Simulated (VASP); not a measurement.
# SrMg3 (Pm-3m) in VASP: notebook

The runs below take SrMg3 through single point, with BLYP+D3(BJ), PBEsol+D3(BJ).

All numbers are computed with VASP 6.6.1; they aren't measurements. Logs are shortened: lines on timing, memory, paths and dates and some standing lists are left out, and cuts for length are marked.

### Step 1. The cell of the first run

It takes space group Pm-3m (No. 221, cubic). Conventional cell: a = 4.799 Å, b = 4.799 Å, c = 4.799 Å, α = 90.00°, β = 90.00°, γ = 90.00°. Within 4.5 Å of Sr (site symmetry m-3m) lie 12 Mg at 3.39 Å. Within 4.5 Å of Mg (site symmetry 4/mmm) lie 4 Sr at 3.39 Å and 8 Mg at 3.39 Å.

### Step 2. Single point, BLYP+D3(BJ)

Contents of INCAR:

```
SYSTEM = SrMg3
PREC = Accurate ; ENCUT = 520
EDIFF = 1E-7 ; ISMEAR = -1
SIGMA = 0.15 ; LREAL = .FALSE.
LASPH = .TRUE. ; NELM = 60
ALGO = Normal ; ISIF = 2
LWAVE = .FALSE. ; LCHARG = .TRUE.
GGA = B5 ; ALDAX = 1.0
AGGAX = 1.0 ; AGGAC = 1.0
ALDAC = 0.0 ; IVDW = 12
VDW_S6 = 1.0 ; VDW_S8 = 2.6996
VDW_A1 = 0.4298 ; VDW_A2 = 4.2359
LELF = .TRUE. ; LVHAR = .TRUE.
NBANDS = 16
```

Contents of KPOINTS:

```
Automatic mesh
0
G
  5 5 5
  0 0 0
```

Contents of POSCAR:

```
SrMg3
1.0
    4.7985430453      0.0000000000      0.0000000000
    0.0000000000      4.7985430453      0.0000000000
    0.0000000000      0.0000000000      4.7985430453
Sr Mg
1 3
Direct
    0.0000000000      0.0000000000      0.0000000000
    0.5000000000      0.5000000000      0.0000000000
    0.5000000000      0.0000000000      0.5000000000
    0.0000000000      0.5000000000      0.5000000000
```

Potentials or basis: VASP PAW PBE potentials, release 64 (Sr_sv, Mg).

The run is started by

```console
cat potpaw_PBE.64/Sr_sv/POTCAR potpaw_PBE.64/Mg/POTCAR > POTCAR
mpirun -np 1 vasp_std > vasp.out
```

OUTCAR:

```text
SYSTEM = SrMg3
   PREC = Accurate
   ENCUT = 520
   EDIFF = 1E-7
   ISMEAR = -1
   LREAL = .FALSE.
   LASPH = .TRUE.
   NELM = 60
   ISIF = 2
   GGA = B5
   IVDW = 12
 IVDW          = 12

 ion  position               nearest neighbor table
   1  0.000  0.000  0.000-   2 3.39   3 3.39   4 3.39   3 3.39   4 3.39   2 3.39   4 3.39   4 3.39
                             2 3.39   3 3.39   3 3.39   2 3.39
   2  0.500  0.500  0.000-   1 3.39   3 3.39   4 3.39   3 3.39   4 3.39   1 3.39   3 3.39   3 3.39
                             1 3.39   4 3.39   4 3.39   1 3.39
   3  0.500  0.000  0.500-   1 3.39   2 3.39   4 3.39   1 3.39   2 3.39   2 3.39   4 3.39   2 3.39
                             1 3.39   4 3.39   1 3.39   4 3.39
   4  0.000  0.500  0.500-   1 3.39   2 3.39   3 3.39   1 3.39   2 3.39   1 3.39   3 3.39   1 3.39
                             2 3.39   3 3.39   2 3.39   3 3.39

  LATTYP: Found a simple cubic cell.
 ALAT       =     4.7985430453

  Lattice vectors:

 A1 = (   4.7985430453,   0.0000000000,   0.0000000000)
 A2 = (   0.0000000000,   4.7985430453,   0.0000000000)
 A3 = (   0.0000000000,   0.0000000000,   4.7985430453)

Analysis of symmetry for initial positions (statically):
=====================================================================
 Subroutine PRICEL returns:
 Original cell was already a primitive cell.

 Routine SETGRP: Setting up the symmetry group for a
 simple cubic supercell.

 Subroutine GETGRP returns: Found 48 space group operations
 (whereof 48 operations were pure point group operations)
 out of a pool of 48 trial point group operations.

The static configuration has the point symmetry O_h .

Analysis of symmetry for dynamics (positions and initial velocities):
=====================================================================
 Subroutine PRICEL returns:
 Original cell was already a primitive cell.

 Routine SETGRP: Setting up the symmetry group for a
 simple cubic supercell.

 Subroutine GETGRP returns: Found 48 space group operations
 (whereof 48 operations were pure point group operations)
 out of a pool of 48 trial point group operations.

The dynamic configuration has the point symmetry O_h .

 Subroutine INISYM returns: Found 48 space group operations
 (whereof 48 operations are pure point group operations),
 and found     1 'primitive' translations

----------------------------------------------------------------------------------------

                                     Primitive cell

  volume of cell :     110.4913

  direct lattice vectors                    reciprocal lattice vectors
     4.798543045  0.000000000  0.000000000     0.208396588  0.000000000  0.000000000
     0.000000000  4.798543045  0.000000000     0.000000000  0.208396588  0.000000000
     0.000000000  0.000000000  4.798543045     0.000000000  0.000000000  0.208396588

  length of vectors
     4.798543045  4.798543045  4.798543045     0.208396588  0.208396588  0.208396588

  position of ions in fractional coordinates (direct lattice)
     0.000000000  0.000000000  0.000000000
     0.500000000  0.500000000  0.000000000
     0.500000000  0.000000000  0.500000000
     0.000000000  0.500000000  0.500000000

  ion indices of the primitive-cell ions
   primitive index   ion index
                 1           1
                 2           2
                 3           3
                 4           4

----------------------------------------------------------------------------------------

 KPOINTS: Automatic mesh

Automatic generation of k-mesh.
 Grid dimensions read from file:
 generate k-points for:    5    5    5

 Generating k-lattice:

  Cartesian coordinates                     Fractional coordinates (reciprocal lattice)
     0.041679318  0.000000000  0.000000000     0.200000000  0.000000000  0.000000000
     0.000000000  0.041679318  0.000000000     0.000000000  0.200000000  0.000000000
     0.000000000  0.000000000  0.041679318     0.000000000  0.000000000  0.200000000

  Length of vectors
     0.041679318  0.041679318  0.041679318

  Shift w.r.t. Gamma in fractional coordinates (k-lattice)
     0.000000000  0.000000000  0.000000000

 Subroutine IBZKPT returns following result:
 ===========================================

 Found     10 irreducible k-points:

 Following reciprocal coordinates:
            Coordinates               Weight
  0.000000  0.000000  0.000000      1.000000
  0.200000  0.000000  0.000000      6.000000
  0.400000  0.000000  0.000000      6.000000
  0.200000  0.200000  0.000000     12.000000
  0.400000  0.200000  0.000000     24.000000
  0.400000  0.400000  0.000000     12.000000
  0.200000  0.200000  0.200000      8.000000
  0.400000  0.200000  0.200000     24.000000
  0.400000  0.400000  0.200000     24.000000
  0.400000  0.400000  0.400000      8.000000
   k-points           NKPTS =     10   k-points in BZ     NKDIM =     10   number of bands    NBANDS=     16
   number of dos      NEDOS =    301   number of ions     NIONS =      4
   total plane-waves  NPLWV =  46656
   dimension x,y,z NGX =    36 NGY =   36 NGZ =   36
   dimension x,y,z NGXF=    72 NGYF=   72 NGZF=   72
   ions per type =               1   3
   NGX,Y,Z   is equivalent  to a cutoff of  12.47, 12.47, 12.47 a.u.
   NGXF,Y,Z  is equivalent  to a cutoff of  24.94, 24.94, 24.94 a.u.
 SYSTEM =  SrMg3
   PREC   = accura    normal or accurate (medium, high low for compatibility)
   ISTART =      0    job   : 0-new  1-cont  2-samecut
   ICHARG =      2    charge: 1-file 2-atom 10-const
   ISPIN  =      1    spin polarized calculation?
   LNONCOLLINEAR =      F non collinear calculations
   LSORBIT =      F    spin-orbit coupling
   LASPH  =      T    aspherical Exc in radial PAW
   ENCUT  =  520.0 eV  38.22 Ry    6.18 a.u.   8.92  8.92  8.92*2*pi/ulx,y,z
   NELM   =     60;   NELMIN=  2; NELMDL= -5     # of ELM steps
   EDIFF  = 0.1E-06   stopping-criterion for ELM
   LREAL  =      F    real-space projection
   EDIFFG = 0.1E-05   stopping-criterion for IOM
   NSW    =      0    number of steps for IOM
   IBRION =     -1    ionic relax: 0-MD 1-quasi-New 2-CG
   NFREE  =      0    steps in history (QN), initial steepest desc. (CG)
   ISIF   =      2    stress and relaxation
   ISYM   =      2    0-nonsym 1-usesym 2-fastsym
   POTIM  = 0.5000    time-step for ionic-motion
   TEBEG  =    0.0;   TEEND  =   0.0 temperature during run
   PSTRESS=    0.0 pullay stress
   NELECT =      16.0000    total number of electrons
   NUPDOWN=      -1.0000    fix difference up-down
   EMIN   =  10.00;   EMAX   =-10.00  energy-range for DOS
   EFERMI =   0.00;   METHOD = LEGACY
   ISMEAR =    -1;   SIGMA  =   0.15  broadening in eV -4-tet -1-fermi 0-gaus
   EFERMI_NEDOS =   21; number of points for ismear=-14 and -15
   IALGO  =     38    algorithm
   IMIX   =      4    mixing-type and parameters
     AMIX     =   0.40;   BMIX     =  1.00
     AMIX_MAG =   1.60;   BMIX_MAG =  1.00
  volume/ion in A,a.u.               =      27.62       186.41
  Fermi-wavevector in a.u.,A,eV,Ry     =   0.859684  1.624567 10.055472  0.739056
  Thomas-Fermi vector in A             =   1.977076
   LORBIT       =      0    0 simple, 1 ext, 2 COOP (PROOUT), +10 PAW based schemes
   GGA     = B5    functional components
   LHFCALC =     F    Hartree Fock is set to
   AEXX    =    0.0000 exact exchange contribution
   IVDW    =    12    specifies the selected vdW correction
   LEPSILON=     F    determine dielectric tensor
   LRPA    =     F    only Hartree local field effects (RPA)
 non-spin polarized calculation
  energy-cutoff  :      520.00
  volume of cell :      110.49
 maximum number of plane-waves:      2995
 NGX is ok and might be reduce to    36
   NGX = 17   NGY = 17   NGZ = 17

 number of electron      16.0000000 magnetization

 Free energy of the ion-electron system (eV)
  ---------------------------------------------------
  ext. energy  EPLUGINS =         0.00000000
  ---------------------------------------------------
  free energy    TOTEN  =        -3.17089095 eV

  energy without entropy =       -2.95175348  energy(sigma->0) =       -3.06132222

 E-fermi :   2.8584     XC(G=0):  -7.9418

 val. band max:        2.8172977185   @ k =   0.4000   0.4000   0.4000
 cond. band min:       2.9043754908   @ k =   0.4000   0.2000   0.0000
 fundamental gap:      0.0870777723
 Fermi energy:         2.8584195485

 k-point     1 :       0.0000    0.0000    0.0000
  band No.  band energies     occupation
      1     -32.6907      2.00000
      2     -14.8191      2.00000
      3     -14.8191      2.00000
      4     -14.8191      2.00000
      5      -2.9530      2.00000
      6       2.2078      1.97420
[... 8 lines left out ...]
     15       8.2879      0.00000
     16       8.2879      0.00000

 k-point     2 :       0.2000    0.0000    0.0000
  band No.  band energies     occupation
      1     -32.6903      2.00000
      2     -14.8353      2.00000
      3     -14.8178      2.00000
      4     -14.8178      2.00000
      5      -2.6600      2.00000
      6       1.0923      1.99998
[... 8 lines left out ...]
     15       6.5997      0.00000
     16       9.0190      0.00000

 k-point     3 :       0.4000    0.0000    0.0000
  band No.  band energies     occupation
      1     -32.6897      2.00000
      2     -14.8613      2.00000
      3     -14.8158      2.00000
      4     -14.8158      2.00000
      5      -1.8235      2.00000
      6      -0.4942      2.00000
[... 8 lines left out ...]
     15       7.0292      0.00000
     16       8.3703      0.00000
[... 96 lines left out ...]
 k-point     9 :       0.4000    0.4000    0.2000
  band No.  band energies     occupation
      1     -32.6883      2.00000
      2     -14.8536      2.00000
      3     -14.8531      2.00000
      4     -14.8268      2.00000
      5      -0.6712      2.00000
      6       0.6069      2.00000
[... 8 lines left out ...]
     15       7.9025      0.00000
     16       8.1583      0.00000

 k-point    10 :       0.4000    0.4000    0.4000
  band No.  band energies     occupation
      1     -32.6877      2.00000
      2     -14.8504      2.00000
      3     -14.8497      2.00000
      4     -14.8497      2.00000
      5      -0.0554      2.00000
      6       0.8628      2.00000
[... 8 lines left out ...]
     15       8.7930      0.00000
     16       8.8003      0.00000

------------------------ aborting loop because EDIFF is reached ----------------------------------------

 Edisp (eV)   -2.58898

 E8    (eV) :    -1.9757

  FORCE on cell =-STRESS in cart. coord.  units (eV):
  Direction    XX          YY          ZZ          XY          YZ          ZX
  --------------------------------------------------------------------------------------
  -------------------------------------------------------------------------------------
  Total       0.01124     0.01124     0.01124     0.00000    -0.00000     0.00000
  in kB       0.16303     0.16303     0.16303     0.00000    -0.00000     0.00000
  external pressure =        0.16 kB  Pullay stress =        0.00 kB

 VOLUME and BASIS-vectors are now :
 -----------------------------------------------------------------------------
  energy-cutoff  :      520.00
  volume of cell :      110.49
      direct lattice vectors                 reciprocal lattice vectors
     4.798543045  0.000000000  0.000000000     0.208396588  0.000000000  0.000000000
     0.000000000  4.798543045  0.000000000     0.000000000  0.208396588  0.000000000
     0.000000000  0.000000000  4.798543045     0.000000000  0.000000000  0.208396588

 POSITION                                       TOTAL-FORCE (eV/Angst)
 -----------------------------------------------------------------------------------
      0.00000      0.00000      0.00000         0.000000      0.000000      0.000000
      2.39927      2.39927      0.00000         0.000000      0.000000      0.000000
      2.39927      0.00000      2.39927         0.000000      0.000000      0.000000
      0.00000      2.39927      2.39927         0.000000      0.000000      0.000000
 -----------------------------------------------------------------------------------
    total drift:                                0.000000     -0.000000     -0.000000

  FREE ENERGIE OF THE ION-ELECTRON SYSTEM (eV)
  ---------------------------------------------------
  free  energy   TOTEN  =        -5.7598687831 eV

  energy  without entropy=       -5.5407313131  energy(sigma->0) =       -5.65030005
```

It took 65 s on 1 thread of Intel Xeon 8259CL, shared host; peak memory 0.21 GiB.

Results:

| Quantity | Value |
| --- | --- |
| Free energy | -5.7599 eV |
| Pressure | 0.0 GPa |
| Band gap on the k mesh | zero (bands 8 and 9 overlap by 0.74 eV) |
| Dispersion energy per atom | -0.647 eV |

Caveat: the PAW data sets were made with another functional, which shifts forces and pressure a little.

### Step 3. Single point, PBEsol+D3(BJ)

This run uses another cell than the first one, of 27.74 Å³/atom.

Contents of INCAR:

```
ALGO = Normal
EDIFF = 1E-6
ENCUT = 520
GGA = PS
ISIF = 2
ISMEAR = -1
IVDW = 12
LASPH = T
LCHARG = T
LELF = T
LREAL = F
LVHAR = T
LWAVE = F
NBANDS = 16
NELM = 100
PREC = Accurate
SIGMA = 0.15
```

Contents of KPOINTS:

```
k-points
0
Gamma
  5 5 5
```

Contents of POSCAR:

```
SrMg3
1.0
    4.8052835855      0.0000000000      0.0000000000
    0.0000000000      4.8052835855      0.0000000000
    0.0000000000      0.0000000000      4.8052835855
Sr Mg
1 3
Direct
    0.0000000000      0.0000000000      0.0000000000
    0.5000000000      0.5000000000      0.0000000000
    0.5000000000      0.0000000000      0.5000000000
    0.0000000000      0.5000000000      0.5000000000
```

Potentials or basis: VASP PAW PBE potentials, release 64 (Sr_sv, Mg).

The run is started by

```console
cat potpaw_PBE.64/Sr_sv/POTCAR potpaw_PBE.64/Mg/POTCAR > POTCAR
mpirun -np 1 vasp_std > vasp.out
```

Wall time 31 s (1 thread of Intel Xeon 8259CL, shared host); peak memory 0.22 GiB.

It converged, with:

```
Free energy                : -8.1014 eV
Pressure                   : 0.0 GPa
Band gap on the k mesh     : zero (bands 8 and 9 overlap by 0.77 eV)
Dispersion energy per atom : -0.270 eV
```

Levels at points of the mesh, in eV from the Fermi level:
| k point | band 5 | band 6 | band 7 | band 8 | band 9 | band 10 |
| --- | --- | --- | --- | --- | --- | --- |
| (0.00, 0.00, 0.00) | -5.78 | -0.58 | -0.58 | 0.53 | 0.53 | 0.53 |

Caveat: the PAW data sets were made with another functional, which shifts forces and pressure a little.
